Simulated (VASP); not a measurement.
# ScCu (Pm-3m) in VASP: further runs

Runs on ScCu. Level: r2SCAN. Tasks: single point, relaxation of cell and atoms.

Everything below comes from runs of VASP 6.6.1. Logs are shortened: lines on timing, memory, paths and dates and some standing lists are left out, and cuts for length are marked.

## Step 1: The cell of the first run

It takes space group Pm-3m (No. 221, cubic). Conventional cell: a = 3.236 Å, b = 3.236 Å, c = 3.236 Å, α = 90.00°, β = 90.00°, γ = 90.00°. Within 3.7 Å of Sc (site symmetry m-3m) lie 8 Cu at 2.80 Å and 6 Sc at 3.24 Å. Within 3.7 Å of Cu (site symmetry m-3m) lie 8 Sc at 2.80 Å and 6 Cu at 3.24 Å.

## Step 2: Single point, r2SCAN

File POSCAR:

```
ScCu
1.0
    3.2359081547      0.0000000000      0.0000000000
    0.0000000000      3.2359081547      0.0000000000
    0.0000000000      0.0000000000      3.2359081547
Sc Cu
1 1
Direct
    0.5000000000      0.5000000000      0.5000000000
    0.0000000000      0.0000000000      0.0000000000
```

File INCAR.step1:

```
ALGO = Normal ; EDIFF = 1E-4
ENCUT = 520 ; GGA = PE
ISMEAR = -1 ; LASPH = True
LCHARG = False ; LREAL = False
LWAVE = True ; NBANDS = 18
NELM = 60 ; PREC = Accurate
SIGMA = 0.05
```

File INCAR.step2:

```
ALGO = Normal ; EDIFF = 1E-6
ENCUT = 520 ; ISIF = 2
ISMEAR = -1 ; ISTART = 1
LASPH = True ; LCHARG = True
LELF = True ; LMIXTAU = True
LREAL = False ; LVHAR = True
LWAVE = False ; METAGGA = R2SCAN
NBANDS = 18 ; NELM = 60
PREC = Accurate ; SIGMA = 0.05
```

File KPOINTS:

```
k-points
0
Gamma
  12 12 12
```

Potentials or basis: VASP PAW PBE potentials, release 64 (Sc_sv, Cu).

The run is started by

```
$ cat potpaw_PBE.64/Sc_sv/POTCAR potpaw_PBE.64/Cu/POTCAR > POTCAR
$ cp INCAR.step1 INCAR
$ mpirun -np 1 vasp_std > vasp.out
$ cp INCAR.step2 INCAR
$ mpirun -np 1 vasp_std > vasp.out
```

OUTCAR:

```text
EDIFF = 1E-6
   ENCUT = 520
   ISIF = 2
   ISMEAR = -1
   ISTART = 1
   LASPH = True
   LREAL = False
   METAGGA = R2SCAN
   NELM = 60
   PREC = Accurate

 ion  position               nearest neighbor table
   1  0.500  0.500  0.500-   2 2.80   2 2.80   2 2.80   2 2.80   2 2.80   2 2.80   2 2.80   2 2.80

   2  0.000  0.000  0.000-   1 2.80   1 2.80   1 2.80   1 2.80   1 2.80   1 2.80   1 2.80   1 2.80

  LATTYP: Found a simple cubic cell.
 ALAT       =     3.2359081547

  Lattice vectors:

 A1 = (   3.2359081547,   0.0000000000,   0.0000000000)
 A2 = (   0.0000000000,   3.2359081547,   0.0000000000)
 A3 = (   0.0000000000,   0.0000000000,   3.2359081547)

Analysis of symmetry for initial positions (statically):
=====================================================================
 Subroutine PRICEL returns:
 Original cell was already a primitive cell.

 Routine SETGRP: Setting up the symmetry group for a
 simple cubic supercell.

 Subroutine GETGRP returns: Found 48 space group operations
 (whereof 48 operations were pure point group operations)
 out of a pool of 48 trial point group operations.

The static configuration has the point symmetry O_h .

Analysis of symmetry for dynamics (positions and initial velocities):
=====================================================================
 Subroutine PRICEL returns:
 Original cell was already a primitive cell.

 Routine SETGRP: Setting up the symmetry group for a
 simple cubic supercell.

 Subroutine GETGRP returns: Found 48 space group operations
 (whereof 48 operations were pure point group operations)
 out of a pool of 48 trial point group operations.

The dynamic configuration has the point symmetry O_h .

 Subroutine INISYM returns: Found 48 space group operations
 (whereof 48 operations are pure point group operations),
 and found     1 'primitive' translations

----------------------------------------------------------------------------------------

                                     Primitive cell

  volume of cell :      33.8835

  direct lattice vectors                    reciprocal lattice vectors
     3.235908155  0.000000000  0.000000000     0.309032257  0.000000000  0.000000000
     0.000000000  3.235908155  0.000000000     0.000000000  0.309032257  0.000000000
     0.000000000  0.000000000  3.235908155     0.000000000  0.000000000  0.309032257

  length of vectors
     3.235908155  3.235908155  3.235908155     0.309032257  0.309032257  0.309032257

  position of ions in fractional coordinates (direct lattice)
     0.500000000  0.500000000  0.500000000
     0.000000000  0.000000000  0.000000000

  ion indices of the primitive-cell ions
   primitive index   ion index
                 1           1
                 2           2

----------------------------------------------------------------------------------------

 KPOINTS: k-points

Automatic generation of k-mesh.
 Grid dimensions read from file:
 generate k-points for:   12   12   12

 Generating k-lattice:

  Cartesian coordinates                     Fractional coordinates (reciprocal lattice)
     0.025752688  0.000000000  0.000000000     0.083333333  0.000000000  0.000000000
     0.000000000  0.025752688  0.000000000     0.000000000  0.083333333  0.000000000
     0.000000000  0.000000000  0.025752688     0.000000000  0.000000000  0.083333333

  Length of vectors
     0.025752688  0.025752688  0.025752688

  Shift w.r.t. Gamma in fractional coordinates (k-lattice)
     0.000000000  0.000000000  0.000000000

 Subroutine IBZKPT returns following result:
 ===========================================

 Found     84 irreducible k-points:

 Following reciprocal coordinates:
            Coordinates               Weight
  0.000000  0.000000  0.000000      1.000000
  0.083333  0.000000  0.000000      6.000000
  0.166667  0.000000  0.000000      6.000000
  0.250000  0.000000  0.000000      6.000000
  0.333333  0.000000  0.000000      6.000000
  0.416667  0.000000  0.000000      6.000000
[... 16 lines left out ...]
  0.333333  0.333333  0.000000     12.000000
  0.416667  0.333333  0.000000     24.000000
 [... further k-points ...]
   k-points           NKPTS =     84   k-points in BZ     NKDIM =     84   number of bands    NBANDS=     18
   number of dos      NEDOS =    301   number of ions     NIONS =      2
   total plane-waves  NPLWV =  13824
   dimension x,y,z NGX =    24 NGY =   24 NGZ =   24
   dimension x,y,z NGXF=    48 NGYF=   48 NGZF=   48
   ions per type =               1   1
   NGX,Y,Z   is equivalent  to a cutoff of  12.33, 12.33, 12.33 a.u.
   NGXF,Y,Z  is equivalent  to a cutoff of  24.66, 24.66, 24.66 a.u.
 SYSTEM =  unknown system
   PREC   = accura    normal or accurate (medium, high low for compatibility)
   ISTART =      1    job   : 0-new  1-cont  2-samecut
   ICHARG =      0    charge: 1-file 2-atom 10-const
   ISPIN  =      1    spin polarized calculation?
   LNONCOLLINEAR =      F non collinear calculations
   LSORBIT =      F    spin-orbit coupling
   LASPH  =      T    aspherical Exc in radial PAW
   ENCUT  =  520.0 eV  38.22 Ry    6.18 a.u.   6.02  6.02  6.02*2*pi/ulx,y,z
   NELM   =     60;   NELMIN=  2; NELMDL=  0     # of ELM steps
   EDIFF  = 0.1E-05   stopping-criterion for ELM
   LREAL  =      F    real-space projection
   EDIFFG = 0.1E-04   stopping-criterion for IOM
   NSW    =      0    number of steps for IOM
   IBRION =     -1    ionic relax: 0-MD 1-quasi-New 2-CG
   NFREE  =      0    steps in history (QN), initial steepest desc. (CG)
   ISIF   =      2    stress and relaxation
   ISYM   =      2    0-nonsym 1-usesym 2-fastsym
   POTIM  = 0.5000    time-step for ionic-motion
   TEBEG  =    0.0;   TEEND  =   0.0 temperature during run
   PSTRESS=    0.0 pullay stress
   NELECT =      22.0000    total number of electrons
   NUPDOWN=      -1.0000    fix difference up-down
   EMIN   =  10.00;   EMAX   =-10.00  energy-range for DOS
   EFERMI =   0.00;   METHOD = LEGACY
   ISMEAR =    -1;   SIGMA  =   0.05  broadening in eV -4-tet -1-fermi 0-gaus
   EFERMI_NEDOS =   21; number of points for ismear=-14 and -15
   IALGO  =     38    algorithm
   IMIX   =      4    mixing-type and parameters
     AMIX     =   0.40;   BMIX     =  1.00
     AMIX_MAG =   1.60;   BMIX_MAG =  1.00
  volume/ion in A,a.u.               =      16.94       114.33
  Fermi-wavevector in a.u.,A,eV,Ry     =   1.417597  2.678870 27.342024  2.009582
  Thomas-Fermi vector in A             =   2.538811
   LORBIT       =      0    0 simple, 1 ext, 2 COOP (PROOUT), +10 PAW based schemes
   METAGGA = R2SCAN    functional components
   LHFCALC =     F    Hartree Fock is set to
   AEXX    =    0.0000 exact exchange contribution
   IVDW    =     0    specifies the selected vdW correction
   LEPSILON=     F    determine dielectric tensor
   LRPA    =     F    only Hartree local field effects (RPA)
 non-spin polarized calculation
  energy-cutoff  :      520.00
  volume of cell :       33.88
 maximum number of plane-waves:       931
   NGX = 13   NGY = 13   NGZ = 13

 number of electron      21.9999995 magnetization

 Free energy of the ion-electron system (eV)
  ---------------------------------------------------
  ext. energy  EPLUGINS =         0.00000000
  ---------------------------------------------------
  free energy    TOTEN  =       -22.75154876 eV

  energy without entropy =      -22.74452143  energy(sigma->0) =      -22.74803510

 E-fermi :   5.6219     XC(G=0): -12.0827

 val. band max:        5.5269127641   @ k =   0.3333   0.3333   0.1667
 cond. band min:       5.6317459799   @ k =   0.4167   0.4167   0.0833
 fundamental gap:      0.1048332157
 Fermi energy:         5.6219474797

 k-point     1 :       0.0000    0.0000    0.0000
  band No.  band energies     occupation
      1     -46.1562      2.00000
      2     -23.6984      2.00000
      3     -23.6984      2.00000
      4     -23.6984      2.00000
      5      -1.9264      2.00000
      6       1.5705      2.00000
[... 10 lines left out ...]
     17      12.8297      0.00000
     18      12.8297      0.00000

 k-point     2 :       0.0833    0.0000    0.0000
  band No.  band energies     occupation
      1     -46.1547      2.00000
      2     -23.7156      2.00000
      3     -23.6969      2.00000
      4     -23.6969      2.00000
      5      -1.8060      2.00000
      6       1.5967      2.00000
[... 10 lines left out ...]
     17      13.1498      0.00000
     18      13.1498      0.00000

 k-point     3 :       0.1667    0.0000    0.0000
  band No.  band energies     occupation
      1     -46.1503      2.00000
      2     -23.7624      2.00000
      3     -23.6930      2.00000
      4     -23.6930      2.00000
      5      -1.4520      2.00000
      6       1.6698      2.00000
[... 10 lines left out ...]
     17      13.9540      0.00000
     18      13.9540      0.00000

 k-point     4 :       0.2500    0.0000    0.0000
  band No.  band energies     occupation
      1     -46.1444      2.00000
      2     -23.8258      2.00000
      3     -23.6876      2.00000
      4     -23.6876      2.00000
      5      -0.8874      2.00000
      6       1.7733      2.00000
[... 10 lines left out ...]
     17      15.0299      0.00000
     18      15.0299      0.00000

 k-point     5 :       0.3333    0.0000    0.0000
  band No.  band energies     occupation
      1     -46.1385      2.00000
      2     -23.8885      2.00000
      3     -23.6822      2.00000
      4     -23.6822      2.00000
      5      -0.1603      2.00000
      6       1.8817      2.00000
[... 10 lines left out ...]
     17      16.2676      0.00000
     18      16.2676      0.00000

 k-point     6 :       0.4167    0.0000    0.0000
  band No.  band energies     occupation
      1     -46.1341      2.00000
      2     -23.9341      2.00000
      3     -23.6782      2.00000
      4     -23.6782      2.00000
      5       0.6048      2.00000
      6       1.9645      2.00000
[... 10 lines left out ...]
     17      17.3877      0.00000
     18      17.6008      0.00000

 k-point     7 :       0.5000    0.0000    0.0000
  band No.  band energies     occupation
      1     -46.1325      2.00000
      2     -23.9506      2.00000
      3     -23.6767      2.00000
      4     -23.6767      2.00000
      5       1.0055      2.00000
      6       1.9956      2.00000
[... 10 lines left out ...]
     17      17.2721      0.00000
     18      18.6449      0.00000

 k-point     8 :       0.0833    0.0833    0.0000
  band No.  band energies     occupation
      1     -46.1531      2.00000
      2     -23.7154      2.00000
      3     -23.7128      2.00000
      4     -23.6955      2.00000
      5      -1.6871      2.00000
      6       1.6235      2.00000
[... 10 lines left out ...]
     17      12.7054      0.00000
     18      13.4372      0.00000
[... 229 lines left out ...]
     17      12.6431      0.00000
     18      16.3531      0.00000

 k-point    20 :       0.3333    0.2500    0.0000
  band No.  band energies     occupation
      1     -46.1271      2.00000
      2     -23.8711      2.00000
      3     -23.8023      2.00000
      4     -23.6707      2.00000
      5       0.5343      2.00000
      6       1.8253      2.00000
[... 10 lines left out ...]
     17      13.0169      0.00000
     18      17.0086      0.00000

 k-point    21 :       0.4167    0.2500    0.0000
  band No.  band energies     occupation
      1     -46.1229      2.00000
      2     -23.9147      2.00000
      3     -23.7968      2.00000
      4     -23.6666      2.00000
      5       1.0120      2.00000
      6       1.7727      2.00000
[... 10 lines left out ...]
     17      13.6582      0.00000
     18      16.0099      0.00000

 k-point    22 :       0.5000    0.2500    0.0000
  band No.  band energies     occupation
      1     -46.1213      2.00000
      2     -23.9306      2.00000
      3     -23.7948      2.00000
      4     -23.6650      2.00000
      5       1.2146      2.00000
      6       1.7254      2.00000
[... 10 lines left out ...]
     17      14.0980      0.00000
     18      15.4466      0.00000

 k-point    23 :       0.3333    0.3333    0.0000
  band No.  band energies     occupation
      1     -46.1214      2.00000
      2     -23.8656      2.00000
      3     -23.8581      2.00000
      4     -23.6649      2.00000
      5       0.8859      2.00000
      6       1.7440      2.00000
[... 10 lines left out ...]
     17      12.7564      0.00000
     18      15.8423      0.00000

 k-point    24 :       0.4167    0.3333    0.0000
  band No.  band energies     occupation
      1     -46.1173      2.00000
      2     -23.9050      2.00000
      3     -23.8552      2.00000
      4     -23.6607      2.00000
      5       1.1258      2.00000
      6       1.6573      2.00000
[... 10 lines left out ...]
     17      13.0051      0.00000
     18      14.8418      0.00000

 [... further k-points ...]

------------------------ aborting loop because EDIFF is reached ----------------------------------------

  FORCE on cell =-STRESS in cart. coord.  units (eV):
  Direction    XX          YY          ZZ          XY          YZ          ZX
  --------------------------------------------------------------------------------------
  -------------------------------------------------------------------------------------
  Total        0.1326644      0.1326644      0.1326644     -0.0000000      0.0000000      0.0000000
  in kB        6.2730150      6.2730150      6.2730150     -0.0000000      0.0000000      0.0000000
  external PRESSURE =       6.2730150 kB  Pullay stress =       0.0000000 kB

 VOLUME and BASIS-vectors are now :
 -----------------------------------------------------------------------------
  energy-cutoff  :      520.00
  volume of cell :       33.88
      direct lattice vectors                 reciprocal lattice vectors
     3.235908155  0.000000000  0.000000000     0.309032257  0.000000000  0.000000000
     0.000000000  3.235908155  0.000000000     0.000000000  0.309032257  0.000000000
     0.000000000  0.000000000  3.235908155     0.000000000  0.000000000  0.309032257

 POSITION                                       TOTAL-FORCE (eV/Angst)
 -----------------------------------------------------------------------------------
      1.61795      1.61795      1.61795         0.000000      0.000000      0.000000
      0.00000      0.00000      0.00000         0.000000      0.000000      0.000000
 -----------------------------------------------------------------------------------
    total drift:                                0.000000      0.000000     -0.000000

  FREE ENERGIE OF THE ION-ELECTRON SYSTEM (eV)
  ---------------------------------------------------
  free  energy   TOTEN  =       -22.7515487623 eV

  energy  without entropy=      -22.7445214286  energy(sigma->0) =      -22.74803510
```

Run time: 54 s. Hardware: 1 thread of Intel Xeon 6975P-C (Granite Rapids), shared host; peak memory 0.18 GiB.

What came out:

```yaml
Free_energy: -22.7515 eV
Pressure: 0.6 GPa
Band_gap_on_the_k_mesh: zero (bands 11 and 12 overlap by 2.28 eV)
```

Caveat: the PAW data sets were made with another functional, which shifts forces and pressure a little.

[end of part 1 of 2]

The gap in the log of VASP goes by the Fermi energy; the results here count the filled bands.